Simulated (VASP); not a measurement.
# EuPPt3: structure and properties in VASP, part 4 of 6

Wanted: the relaxed cell of EuPPt3 and its properties. The start is a cell from a database of measured crystal structures.

VASP 6.6.1; PBEsol, DFT+U (Eu f 8 eV, Pt d 4.5 eV), spin-polarised from an antiferromagnetic start; plane waves and PAW (Pt, Eu, P).

Still holding for the runs below: The magnetic state follows from one typed start and may not be the lowest. The k-mesh is coarse for a metal. A U on the itinerant d states of such a compound is hard to justify; it moves the bands at the Fermi level and favours large moments.

So far. Step 2 (Relaxing cell and atoms (PBEsol + U)): It ends with a largest force of 0.005 eV/Å and a pressure of 0.00 GPa. The volume lies -3.6 % from that of the database's start, which holds the thermal and zero-point expansion of its experiment. Step 3 (Second relaxation): It ends with a largest force of 0.005 eV/Å and a pressure of 0.05 GPa. The volume moved by under 0.01 %: the run met its threshold at the first step. The relaxed cell has a = 5.706, c = 5.297 Å (conventional setting).

## Step 4: Density, ELF and potential (PBEsol + U)

The relaxed cell gets a fresh self-consistent run, on a basis set for its own volume, to fix the density and to check the remaining stress.

The input, INCAR:

```
SYSTEM = EuPPt3
PREC = Accurate
ENCUT = 450
EDIFF = 1E-06
NELM = 150
ISMEAR = -1
SIGMA = 0.05
LREAL = .FALSE.
ALGO = Normal
GGA = PS
NBANDS = 69
ISPIN = 2
MAGMOM = 0 0 0 0 0 0 7 -7 0 0
LDAU = .TRUE.
LDAUTYPE = 2
LDAUL = 2 3 -1
LDAUU = 4.5 8 0
LDAUJ = 0 0 0
LDAUPRINT = 1
LASPH = .TRUE.
LMAXMIX = 6
AMIX = 0.2
BMIX = 1E-04
AMIX_MAG = 0.8
BMIX_MAG = 1E-04
LORBIT = 11
LWAVE = .FALSE.
LCHARG = .TRUE.
ISIF = 2
LELF = .TRUE.
LVHAR = .TRUE.
```

The input, POSCAR:

```
EuPPt3
1.0
    5.7060990265      0.0000000000      0.0000000000
    0.0000000000      5.7060990265      0.0000000000
    0.0000000000      0.0000000000      5.2972832776
Pt Eu P
6 2 2
Direct
    0.7500000000      0.2500000000      0.5000000000
    0.7500000000      0.7500000000      0.5000000000
    0.2500000000      0.7500000000      0.5000000000
    0.2500000000      0.2500000000      0.5000000000
    0.5000000000      0.0000000000      0.8605007662
    0.0000000000      0.5000000000      0.1394992338
    0.5000000000      0.5000000000      0.0000000000
    0.0000000000      0.0000000000      0.0000000000
    0.5000000000      0.0000000000      0.2767311861
    0.0000000000      0.5000000000      0.7232688139
```

The input, KPOINTS:

```
Automatic mesh
0
Gamma
4 4 4
0 0 0
```

The projector-augmented-wave data sets are Pt, Eu and P (PBE family, release 64).

Command:

```console
> mpirun -np 4 vasp_std
```

The program printed:

```text
[banner, memory and clock lines left out]
running    4 mpi-ranks, on    1 nodes
 distrk:  each k-point on    4 cores,    1 groups
 distr:  one band on    1 cores,    4 groups

 POSCAR found type information on POSCAR PtEuP
 POSCAR found :  3 types and      10 ions
 [... a notice as in an earlier step ...]

 LDA part: xc-table for (Slater+PW92), standard interpolation
|                                                                             |
|           W    W    AA    RRRRR   N    N  II  N    N   GGGG   !!!           |
|           W    W   A  A   R    R  NN   N  II  NN   N  G    G  !!!           |
|           W    W  A    A  R    R  N N  N  II  N N  N  G       !!!           |
|           W WW W  AAAAAA  RRRRR   N  N N  II  N  N N  G  GGG   !            |
|           WW  WW  A    A  R   R   N   NN  II  N   NN  G    G                |
|           W    W  A    A  R    R  N    N  II  N    N   GGGG   !!!           |
|                                                                             |
|     The number of bands has been changed from the values supplied in        |
|     The orbitals not found in the WAVECAR file will be initialized with     |
|     random numbers, which is usually adequate. For correlated               |
|     calculations, however, you should redo the groundstate calculation.     |
|     I found NBANDS = 69. Now, NBANDS = 72.                                  |
|                                                                             |

 POSCAR, INCAR and KPOINTS ok, starting setup
 FFT: planning ... GRIDC
 FFT: planning ... GRID_SOFT
 FFT: planning ... GRID
 WAVECAR not read
 entering main loop
       N       E                     dE             d eps       ncg     rms          rms(c)
DAV:   1     0.870023311635E+03    0.87002E+03   -0.37840E+04  8616   0.500E+03
DAV:   2     0.106319152787E+03   -0.76370E+03   -0.68720E+03  9592   0.792E+02
DAV:   3    -0.366670881615E+02   -0.14299E+03   -0.13405E+03  8280   0.219E+02
DAV:   4    -0.512911563297E+02   -0.14624E+02   -0.14433E+02  9240   0.610E+01
DAV:   5    -0.541139775184E+02   -0.28228E+01   -0.28146E+01 10064   0.234E+01    0.727E+01
DAV:   6    -0.655702925151E+02   -0.11456E+02   -0.12352E+01  9408   0.340E+01    0.428E+01
DAV:   7    -0.658859917271E+02   -0.31570E+00   -0.38822E+00 10312   0.399E+01    0.258E+01
DAV:   8    -0.659341436429E+02   -0.48152E-01   -0.97237E-01 10304   0.140E+01    0.164E+01
DAV:   9    -0.659666486006E+02   -0.32505E-01   -0.32336E-01 10144   0.653E+00    0.847E+00
DAV:  10    -0.659838429060E+02   -0.17194E-01   -0.83691E-02  9592   0.138E+00    0.431E+00
DAV:  11    -0.659899592592E+02   -0.61164E-02   -0.22487E-02 10104   0.248E+00    0.180E+00
DAV:  12    -0.659905758074E+02   -0.61655E-03   -0.93206E-03  9632   0.173E+00    0.169E+00
DAV:  13    -0.659920704849E+02   -0.14947E-02   -0.85988E-03  8904   0.348E-01    0.847E-01
DAV:  14    -0.659923378085E+02   -0.26732E-03   -0.20511E-03 10176   0.660E-01    0.212E-01
DAV:  15    -0.659923952664E+02   -0.57458E-04   -0.10982E-03  9576   0.152E-01    0.205E-01
DAV:  16    -0.659924264706E+02   -0.31204E-04   -0.29245E-04  9208   0.749E-02    0.221E-01
DAV:  17    -0.659924288941E+02   -0.24235E-05   -0.53843E-05  9432   0.778E-02    0.119E-01
DAV:  18    -0.659924272868E+02    0.16073E-05   -0.31167E-05  9704   0.288E-02    0.952E-02
DAV:  19    -0.659924266161E+02    0.67068E-06   -0.39000E-06  5192   0.311E-02
   1 F= -.65992427E+02 E0= -.65984504E+02  d E =-.158447E-01  mag=    -0.0000
```

Wall time 4.6 min (4 MPI ranks of AMD EPYC 7R43, shared host); peak memory 0.81 GiB; 18 min of CPU time.

OUTCAR, selected parts (step 4):

```text
 Found     18 irreducible k-points:

   k-points           NKPTS =     18   k-points in BZ     NKDIM =     18   number of bands    NBANDS=     72

   NELECT =     104.0000    total number of electrons

atom =   1  type =  1  l = 2

 onsite density matrix

spin component  1

  0.8955 -0.0194 -0.0100 -0.0194  0.0000
 -0.0194  0.8678 -0.0048 -0.0399  0.0043
 -0.0100 -0.0048  0.8729 -0.0048  0.0000
 -0.0194 -0.0399 -0.0048  0.8678 -0.0043
  0.0000  0.0043  0.0000 -0.0043  0.8226

spin component  2

 occupancies and eigenvectors

  o =  0.8165  v = -0.3421 -0.6531 -0.1726 -0.6531 -0.0000  0.0000  0.0000  0.0000  0.0000  0.0000      0.0000  0.0000  0.0000  0.0000  0.0000  0.0000  0.0000  0.0000  0.0000  0.0000
  o =  0.8165  v =  0.0000  0.0000  0.0000  0.0000  0.0000 -0.3421 -0.6531 -0.1726 -0.6531 -0.0000      0.0000  0.0000  0.0000  0.0000  0.0000  0.0000  0.0000  0.0000  0.0000  0.0000
  o =  0.8222  v = -0.0000 -0.0503 -0.0000  0.0503  0.9975  0.0000  0.0000  0.0000  0.0000  0.0000      0.0000  0.0000  0.0000  0.0000  0.0000  0.0000  0.0000  0.0000  0.0000  0.0000
  o =  0.8222  v =  0.0000  0.0000  0.0000  0.0000  0.0000 -0.0000 -0.0503 -0.0000  0.0503  0.9975      0.0000  0.0000  0.0000  0.0000  0.0000  0.0000  0.0000  0.0000  0.0000  0.0000
  o =  0.8730  v =  0.0000  0.0000  0.0000  0.0000  0.0000 -0.1439  0.1648 -0.9618  0.1648 -0.0000      0.0000  0.0000  0.0000  0.0000  0.0000  0.0000  0.0000  0.0000  0.0000  0.0000
  o =  0.8730  v = -0.1439  0.1648 -0.9618  0.1648 -0.0000  0.0000  0.0000  0.0000  0.0000  0.0000      0.0000  0.0000  0.0000  0.0000  0.0000  0.0000  0.0000  0.0000  0.0000  0.0000
  o =  0.9067  v = -0.9286  0.2151  0.2127  0.2151 -0.0000  0.0000  0.0000  0.0000  0.0000  0.0000      0.0000  0.0000  0.0000  0.0000  0.0000  0.0000  0.0000  0.0000  0.0000  0.0000
  o =  0.9067  v =  0.0000  0.0000  0.0000  0.0000  0.0000 -0.9286  0.2151  0.2127  0.2151 -0.0000      0.0000  0.0000  0.0000  0.0000  0.0000  0.0000  0.0000  0.0000  0.0000  0.0000
  o =  0.9082  v =  0.0000  0.0000  0.0000  0.0000  0.0000 -0.0000  0.7053  0.0000 -0.7053  0.0712      0.0000  0.0000  0.0000  0.0000  0.0000  0.0000  0.0000  0.0000  0.0000  0.0000
  o =  0.9082  v = -0.0000  0.7053  0.0000 -0.7053  0.0712  0.0000  0.0000  0.0000  0.0000  0.0000      0.0000  0.0000  0.0000  0.0000  0.0000  0.0000  0.0000  0.0000  0.0000  0.0000

atom =   2  type =  1  l = 2

 onsite density matrix

spin component  1

  0.8955 -0.0194  0.0100  0.0194  0.0000
 -0.0194  0.8678  0.0048  0.0399 -0.0043
  0.0100  0.0048  0.8729 -0.0048 -0.0000
  0.0194  0.0399 -0.0048  0.8678 -0.0043
  0.0000 -0.0043 -0.0000 -0.0043  0.8226

spin component  2

 occupancies and eigenvectors

  o =  0.8165  v = -0.3421 -0.6531  0.1726  0.6531 -0.0000  0.0000  0.0000  0.0000  0.0000  0.0000      0.0000  0.0000  0.0000  0.0000  0.0000  0.0000  0.0000  0.0000  0.0000  0.0000
  o =  0.8165  v =  0.0000  0.0000  0.0000  0.0000  0.0000 -0.3421 -0.6531  0.1726  0.6531 -0.0000      0.0000  0.0000  0.0000  0.0000  0.0000  0.0000  0.0000  0.0000  0.0000  0.0000
  o =  0.8222  v = -0.0000  0.0503  0.0000  0.0503  0.9975  0.0000  0.0000  0.0000  0.0000  0.0000      0.0000  0.0000  0.0000  0.0000  0.0000  0.0000  0.0000  0.0000  0.0000  0.0000
  o =  0.8222  v =  0.0000  0.0000  0.0000  0.0000  0.0000 -0.0000  0.0503  0.0000  0.0503  0.9975      0.0000  0.0000  0.0000  0.0000  0.0000  0.0000  0.0000  0.0000  0.0000  0.0000
  o =  0.8730  v =  0.0000  0.0000  0.0000  0.0000  0.0000  0.1439 -0.1648 -0.9618  0.1648  0.0000      0.0000  0.0000  0.0000  0.0000  0.0000  0.0000  0.0000  0.0000  0.0000  0.0000
  o =  0.8730  v =  0.1439 -0.1648 -0.9618  0.1648  0.0000  0.0000  0.0000  0.0000  0.0000  0.0000      0.0000  0.0000  0.0000  0.0000  0.0000  0.0000  0.0000  0.0000  0.0000  0.0000
  o =  0.9067  v =  0.0000  0.0000  0.0000  0.0000  0.0000 -0.9286  0.2151 -0.2127 -0.2151 -0.0000      0.0000  0.0000  0.0000  0.0000  0.0000  0.0000  0.0000  0.0000  0.0000  0.0000
  o =  0.9067  v = -0.9286  0.2151 -0.2127 -0.2151 -0.0000  0.0000  0.0000  0.0000  0.0000  0.0000      0.0000  0.0000  0.0000  0.0000  0.0000  0.0000  0.0000  0.0000  0.0000  0.0000
  o =  0.9082  v =  0.0000  0.7053  0.0000  0.7053 -0.0712  0.0000  0.0000  0.0000  0.0000  0.0000      0.0000  0.0000  0.0000  0.0000  0.0000  0.0000  0.0000  0.0000  0.0000  0.0000
  o =  0.9082  v =  0.0000  0.0000  0.0000  0.0000  0.0000  0.0000  0.7053  0.0000  0.7053 -0.0712      0.0000  0.0000  0.0000  0.0000  0.0000  0.0000  0.0000  0.0000  0.0000  0.0000

atom =   3  type =  1  l = 2

 onsite density matrix

spin component  1

spin component  2

 occupancies and eigenvectors

  o =  0.8165  v = -0.3421  0.6531 -0.1726  0.6531 -0.0000  0.0000  0.0000  0.0000  0.0000  0.0000      0.0000  0.0000  0.0000  0.0000  0.0000  0.0000  0.0000  0.0000  0.0000  0.0000
  o =  0.8165  v =  0.0000  0.0000  0.0000  0.0000  0.0000 -0.3421  0.6531 -0.1726  0.6531 -0.0000      0.0000  0.0000  0.0000  0.0000  0.0000  0.0000  0.0000  0.0000  0.0000  0.0000
  o =  0.8222  v = -0.0000  0.0503 -0.0000 -0.0503  0.9975  0.0000  0.0000  0.0000  0.0000  0.0000      0.0000  0.0000  0.0000  0.0000  0.0000  0.0000  0.0000  0.0000  0.0000  0.0000
[...]
o =  0.9730  v =  0.0000  0.0000  0.0000  0.0000  0.0000  0.0000  0.0000  0.0000  0.0000  0.0000  0.0000 -0.7459 -0.0000  0.6661      0.0000  0.0000  0.0000  0.0000  0.0000  0.0000  0.0000  0.0000  0.0000  0.0000  0.0000  0.0000  0.0000  0.0000
  o =  0.9730  v =  0.0000  0.0000  0.0000  0.0000  0.0000  0.0000  0.0000  0.6661  0.0000  0.7459 -0.0000  0.0000 -0.0000  0.0000      0.0000  0.0000  0.0000  0.0000  0.0000  0.0000  0.0000  0.0000  0.0000  0.0000  0.0000  0.0000  0.0000  0.0000
  o =  0.9767  v =  0.0000  0.0000  0.0000  0.0000  0.0000  0.0000  0.0000  0.0000 -0.0000  0.0000 -0.0000 -0.0000  1.0000 -0.0000      0.0000  0.0000  0.0000  0.0000  0.0000  0.0000  0.0000  0.0000  0.0000  0.0000  0.0000  0.0000  0.0000  0.0000
  o =  0.9767  v =  0.0000  0.0000  0.0000  0.0000  0.0000  0.0000  0.0000  0.0000  0.0000  0.0000 -0.0000 -0.6661 -0.0000 -0.7459      0.0000  0.0000  0.0000  0.0000  0.0000  0.0000  0.0000  0.0000  0.0000  0.0000  0.0000  0.0000  0.0000  0.0000
  o =  0.9767  v =  0.0000  0.0000  0.0000  0.0000  0.0000  0.0000  0.0000 -0.7459  0.0000  0.6661 -0.0000  0.0000 -0.0000  0.0000      0.0000  0.0000  0.0000  0.0000  0.0000  0.0000  0.0000  0.0000  0.0000  0.0000  0.0000  0.0000  0.0000  0.0000
  o =  0.9771  v =  0.0000  0.0000  0.0000  0.0000  0.0000  0.0000  0.0000  0.0000 -0.0000 -0.0000 -1.0000  0.0000 -0.0000  0.0000      0.0000  0.0000  0.0000  0.0000  0.0000  0.0000  0.0000  0.0000  0.0000  0.0000  0.0000  0.0000  0.0000  0.0000

 E-fermi :   8.0001

 spin component 1
 k-point     1 :       0.0000    0.0000    0.0000
  band No.  band energies     occupation
    ...
     49       6.9024      1.00000
     50       6.9466      1.00000
     51       6.9466      1.00000
     52       7.3752      1.00000
     53       7.6429      0.99921
     54       8.5567      0.00001
     55       8.5567      0.00001
     56      10.3469      0.00000
     57      10.3469      0.00000
     58      10.5509      0.00000
    ...

 k-point     2 :       0.2500    0.0000    0.0000
  band No.  band energies     occupation
    ...
     49       6.9023      1.00000
     50       6.9663      1.00000
     51       7.0888      1.00000
     52       7.5635      0.99984
     53       7.5724      0.99981
     54       8.5184      0.00003
     55       9.6549      0.00000
     56       9.9104      0.00000
     57       9.9451      0.00000
     58      10.8996      0.00000
    ...

 k-point     3 :       0.5000    0.0000    0.0000
  band No.  band energies     occupation
    ...
     47       6.8557      1.00000
     48       6.8632      1.00000
     49       6.8766      1.00000
     50       7.0147      1.00000
     51       7.2808      1.00000
     52       8.2716      0.00436
     53       8.2876      0.00317
     54       8.5258      0.00003
     55       8.5864      0.00001
     56      10.0472      0.00000
    ...

 k-point     4 :       0.2500    0.2500    0.0000
  band No.  band energies     occupation
    ...
     49       6.9782      1.00000
     50       7.0199      1.00000
     51       7.1978      1.00000
     52       7.2792      1.00000
     53       7.5632      0.99984
     54       8.6876      0.00000
     55       8.6913      0.00000
     56      10.6273      0.00000
     57      10.6431      0.00000
     58      11.1158      0.00000
    ...

  Total        0.0069681      0.0069681      0.0615198      0.0000000      0.0000000      0.0000000
  in kB        0.0647284      0.0647284      0.5714701      0.0000000      0.0000000      0.0000000
  external PRESSURE =       0.2336423 kB  Pullay stress =       0.0000000 kB

 POSITION                                       TOTAL-FORCE (eV/Angst)
 -----------------------------------------------------------------------------------
      4.27957      1.42652      2.64864        -0.000000     -0.000000      0.000000
      4.27957      4.27957      2.64864         0.000000      0.000000      0.000000
      1.42652      4.27957      2.64864         0.000000      0.000000      0.000000
      1.42652      1.42652      2.64864        -0.000000     -0.000000      0.000000
      2.85305      0.00000      4.55832        -0.000000     -0.000000      0.005988
      0.00000      2.85305      0.73897        -0.000000     -0.000000     -0.005988
      2.85305      2.85305      0.00000        -0.000000     -0.000000      0.000000
      0.00000      0.00000      0.00000        -0.000000      0.000000      0.000000
      2.85305      0.00000      1.46592        -0.000000     -0.000000     -0.001221
      0.00000      2.85305      3.83136        -0.000000     -0.000000      0.001221
 -----------------------------------------------------------------------------------
    total drift:                                0.000000     -0.000000     -0.000000

  FREE ENERGIE OF THE ION-ELECTRON SYSTEM (eV)
  ---------------------------------------------------
  free  energy   TOTEN  =       -65.9924266161 eV

  energy  without entropy=      -65.9765818758  energy(sigma->0) =      -65.98450425

 total charge
# of ion       s       p       d       f       tot
--------------------------------------------------
    1        0.638   0.548   8.586   0.000   9.772
    2        0.638   0.548   8.586   0.000   9.772
    3        0.638   0.548   8.586   0.000   9.772
    4        0.638   0.548   8.586   0.000   9.772
    5        0.743   0.462   8.731   0.000   9.936
    6        0.743   0.462   8.731   0.000   9.936
    7        2.038   5.754   0.312   6.832  14.936
    8        2.038   5.754   0.312   6.832  14.936
    9        0.995   1.439   0.000   0.000   2.434
   10        0.995   1.439   0.000   0.000   2.434
--------------------------------------------------
tot         10.102  17.506  52.428  13.663  93.700

 magnetization (x)
# of ion       s       p       d       f       tot
--------------------------------------------------
    1        0.000   0.000   0.000   0.000   0.000
    2        0.000   0.000   0.000   0.000   0.000
    3        0.000   0.000   0.000   0.000   0.000
    4        0.000   0.000   0.000   0.000   0.000
    5        0.000   0.000   0.000   0.000   0.000
    6        0.000   0.000   0.000   0.000   0.000
    7       -0.010  -0.100   0.046   6.803   6.738
    8        0.010   0.100  -0.046  -6.803  -6.738
    9        0.000   0.000   0.000   0.000   0.000
   10        0.000   0.000   0.000   0.000   0.000
--------------------------------------------------
tot          0.000   0.000  -0.000   0.000   0.000

[... 9 parts as in an earlier step ...]

[... 4 further parts left out ...]
```

With spin, VASP writes an ELF for each channel.

This step gave:

```yaml
scf_cycles: 19
bands: 72
pressure: 0.02336 GPa
```

Valence electrons inside each PAW sphere by angular momentum. Sphere charges, by row:

```csv
atom,s (e),p (e),d (e),f (e),tot (e)
Pt1,0.638,0.548,8.586,0,9.772
Pt2,0.638,0.548,8.586,0,9.772
Pt3,0.638,0.548,8.586,0,9.772
Pt4,0.638,0.548,8.586,0,9.772
Pt5,0.743,0.462,8.731,0,9.936
Pt6,0.743,0.462,8.731,0,9.936
Eu7,2.038,5.754,0.312,6.832,14.94
Eu8,2.038,5.754,0.312,6.832,14.94
P9,0.995,1.439,0,0,2.434
P10,0.995,1.439,0,0,2.434
```

Spin density in the ac plane at fractional y = 0.000, with atoms of Pt and Eu and P within 0.2 Å of it.

Ten even steps from '_' (-9.80 × 1e0 e/Å³) to '@' (0.01 × 1e0 e/Å³), each cell a mean:
```
::**@@@@@@@@@@@@@@@@@@@@@@@@%%==
%%@@@@@@@@@@@@@@@@@@@@@@@@@@@@%%
@@@@@@@@@@@@@@@@@@@@@@@@@@@@@@@@
@@@@@@@@@@@@@@@@@@@@@@@@@@@@@@@@
@@@@@@@@@@@@@@@@@@@@@@@@@@@@@@@@
@@@@@@@@@@@@@@@@@@@@@@@@@@@@@@@@
@@@@@@@@@@@@@@@@@@@@@@@@@@@@@@@@
@@@@@@@@@@@@@@@@@@@@@@@@@@@@@@@@
@@@@@@@@@@@@@@@@@@@@@@@@@@@@@@@@
@@@@@@@@@@@@@@@@@@@@@@@@@@@@@@@@
@@@@@@@@@@@@@@@@@@@@@@@@@@@@@@@@
@@@@@@@@@@@@@@@@@@@@@@@@@@@@@@@@
++##@@@@@@@@@@@@@@@@@@@@@@@@@@**
__++@@@@@@@@@@@@@@@@@@@@@@@@##::
```
Columns run along a (5.7 Å), rows up along c (5.3 Å). Atoms in or near the plane, at fractional coordinates: Pt at (0.50, 0.86), Eu at (0.00, 0.00), P at (0.50, 0.28).

Valence density in the ac plane at fractional y = 0.000, with atoms of Pt and Eu and P within 0.2 Å of it. It is the smooth field of the valence electrons, not physical close to the nuclei.

Ten steps, logarithmic in the rise over the least value, from '0' (-0.05 × 1e0 e/Å³) to '9' (9.90 × 1e0 e/Å³), each cell a mean:
```
9863345666533479
7643346777532357
4322246776532234
2222235565432222
1122233443322211
1222322222232221
1223333333333221
1223333333333221
1122334444433221
1122234204432211
3222234324432223
6532234444322245
9853234454322468
9963234555432589
```
Columns run along a (5.7 Å), rows up along c (5.3 Å). Atoms in or near the plane, at fractional coordinates: Pt at (0.50, 0.86), Eu at (0.00, 0.00), P at (0.50, 0.28).

ELF of up spins in the ac plane at fractional y = 0.000, with atoms of Pt and Eu and P within 0.2 Å of it. It is the smooth field of the valence electrons, not physical close to the nuclei.

Values, 14 rows by 16 columns, each cell a mean:
```
0.59 0.77 0.67 0.27 0.21 0.42 0.28 0.07 0.04 0.14 0.39 0.34 0.16 0.45 0.76 0.71
0.79 0.72 0.45 0.15 0.25 0.43 0.18 0.01 0.01 0.05 0.33 0.38 0.16 0.24 0.60 0.77
0.48 0.34 0.14 0.10 0.24 0.37 0.21 0.03 0.01 0.08 0.33 0.33 0.17 0.09 0.22 0.43
0.09 0.07 0.08 0.14 0.20 0.27 0.29 0.18 0.14 0.23 0.31 0.23 0.18 0.11 0.07 0.08
0.07 0.10 0.16 0.21 0.22 0.21 0.23 0.24 0.24 0.24 0.22 0.22 0.22 0.19 0.13 0.08
0.12 0.16 0.22 0.25 0.25 0.22 0.19 0.17 0.17 0.18 0.21 0.23 0.25 0.24 0.19 0.13
0.13 0.17 0.23 0.26 0.26 0.26 0.28 0.27 0.27 0.28 0.27 0.26 0.26 0.25 0.21 0.15
0.13 0.17 0.22 0.25 0.28 0.38 0.51 0.51 0.49 0.53 0.46 0.33 0.27 0.24 0.20 0.14
0.10 0.13 0.19 0.25 0.35 0.58 0.70 0.55 0.45 0.64 0.68 0.46 0.29 0.22 0.17 0.11
0.06 0.07 0.12 0.21 0.40 0.67 0.68 0.37 0.22 0.53 0.72 0.55 0.30 0.16 0.09 0.06
0.25 0.16 0.08 0.12 0.33 0.62 0.65 0.45 0.36 0.55 0.68 0.50 0.21 0.08 0.11 0.21
0.70 0.59 0.31 0.09 0.18 0.52 0.70 0.76 0.77 0.74 0.65 0.36 0.11 0.15 0.45 0.66
0.76 0.79 0.62 0.21 0.13 0.39 0.54 0.62 0.64 0.60 0.49 0.26 0.11 0.39 0.73 0.79
0.34 0.73 0.71 0.31 0.16 0.35 0.39 0.36 0.35 0.38 0.39 0.27 0.16 0.51 0.78 0.58
```
Columns run along a (5.7 Å), rows up along c (5.3 Å). Atoms in or near the plane, at fractional coordinates: Pt at (0.50, 0.86), Eu at (0.00, 0.00), P at (0.50, 0.28).

In this run the pressure is 0.02 GPa, small enough to go on.

(Continued in part 5 of 6.)

[Lines on the potential files, build, host, timing and source positions are cut from VASP's logs without a mark.]

[Logs are printed without paths, hosts, clocks, repeated set-up lines and the standing remarks that a program may print on its own settings, such as how far it seeks lower states.]

[Hosts, paths, dates, database ids (printed as entryN), source tags and the programs' standing remarks are cut or masked in the printed files.]

[A measured line is paired with the nearest computed mode of its activity, which favours agreement.]

[In band tables of VASP the shares of atoms and orbitals are scaled to a sum of 1 inside the atoms' spheres.]
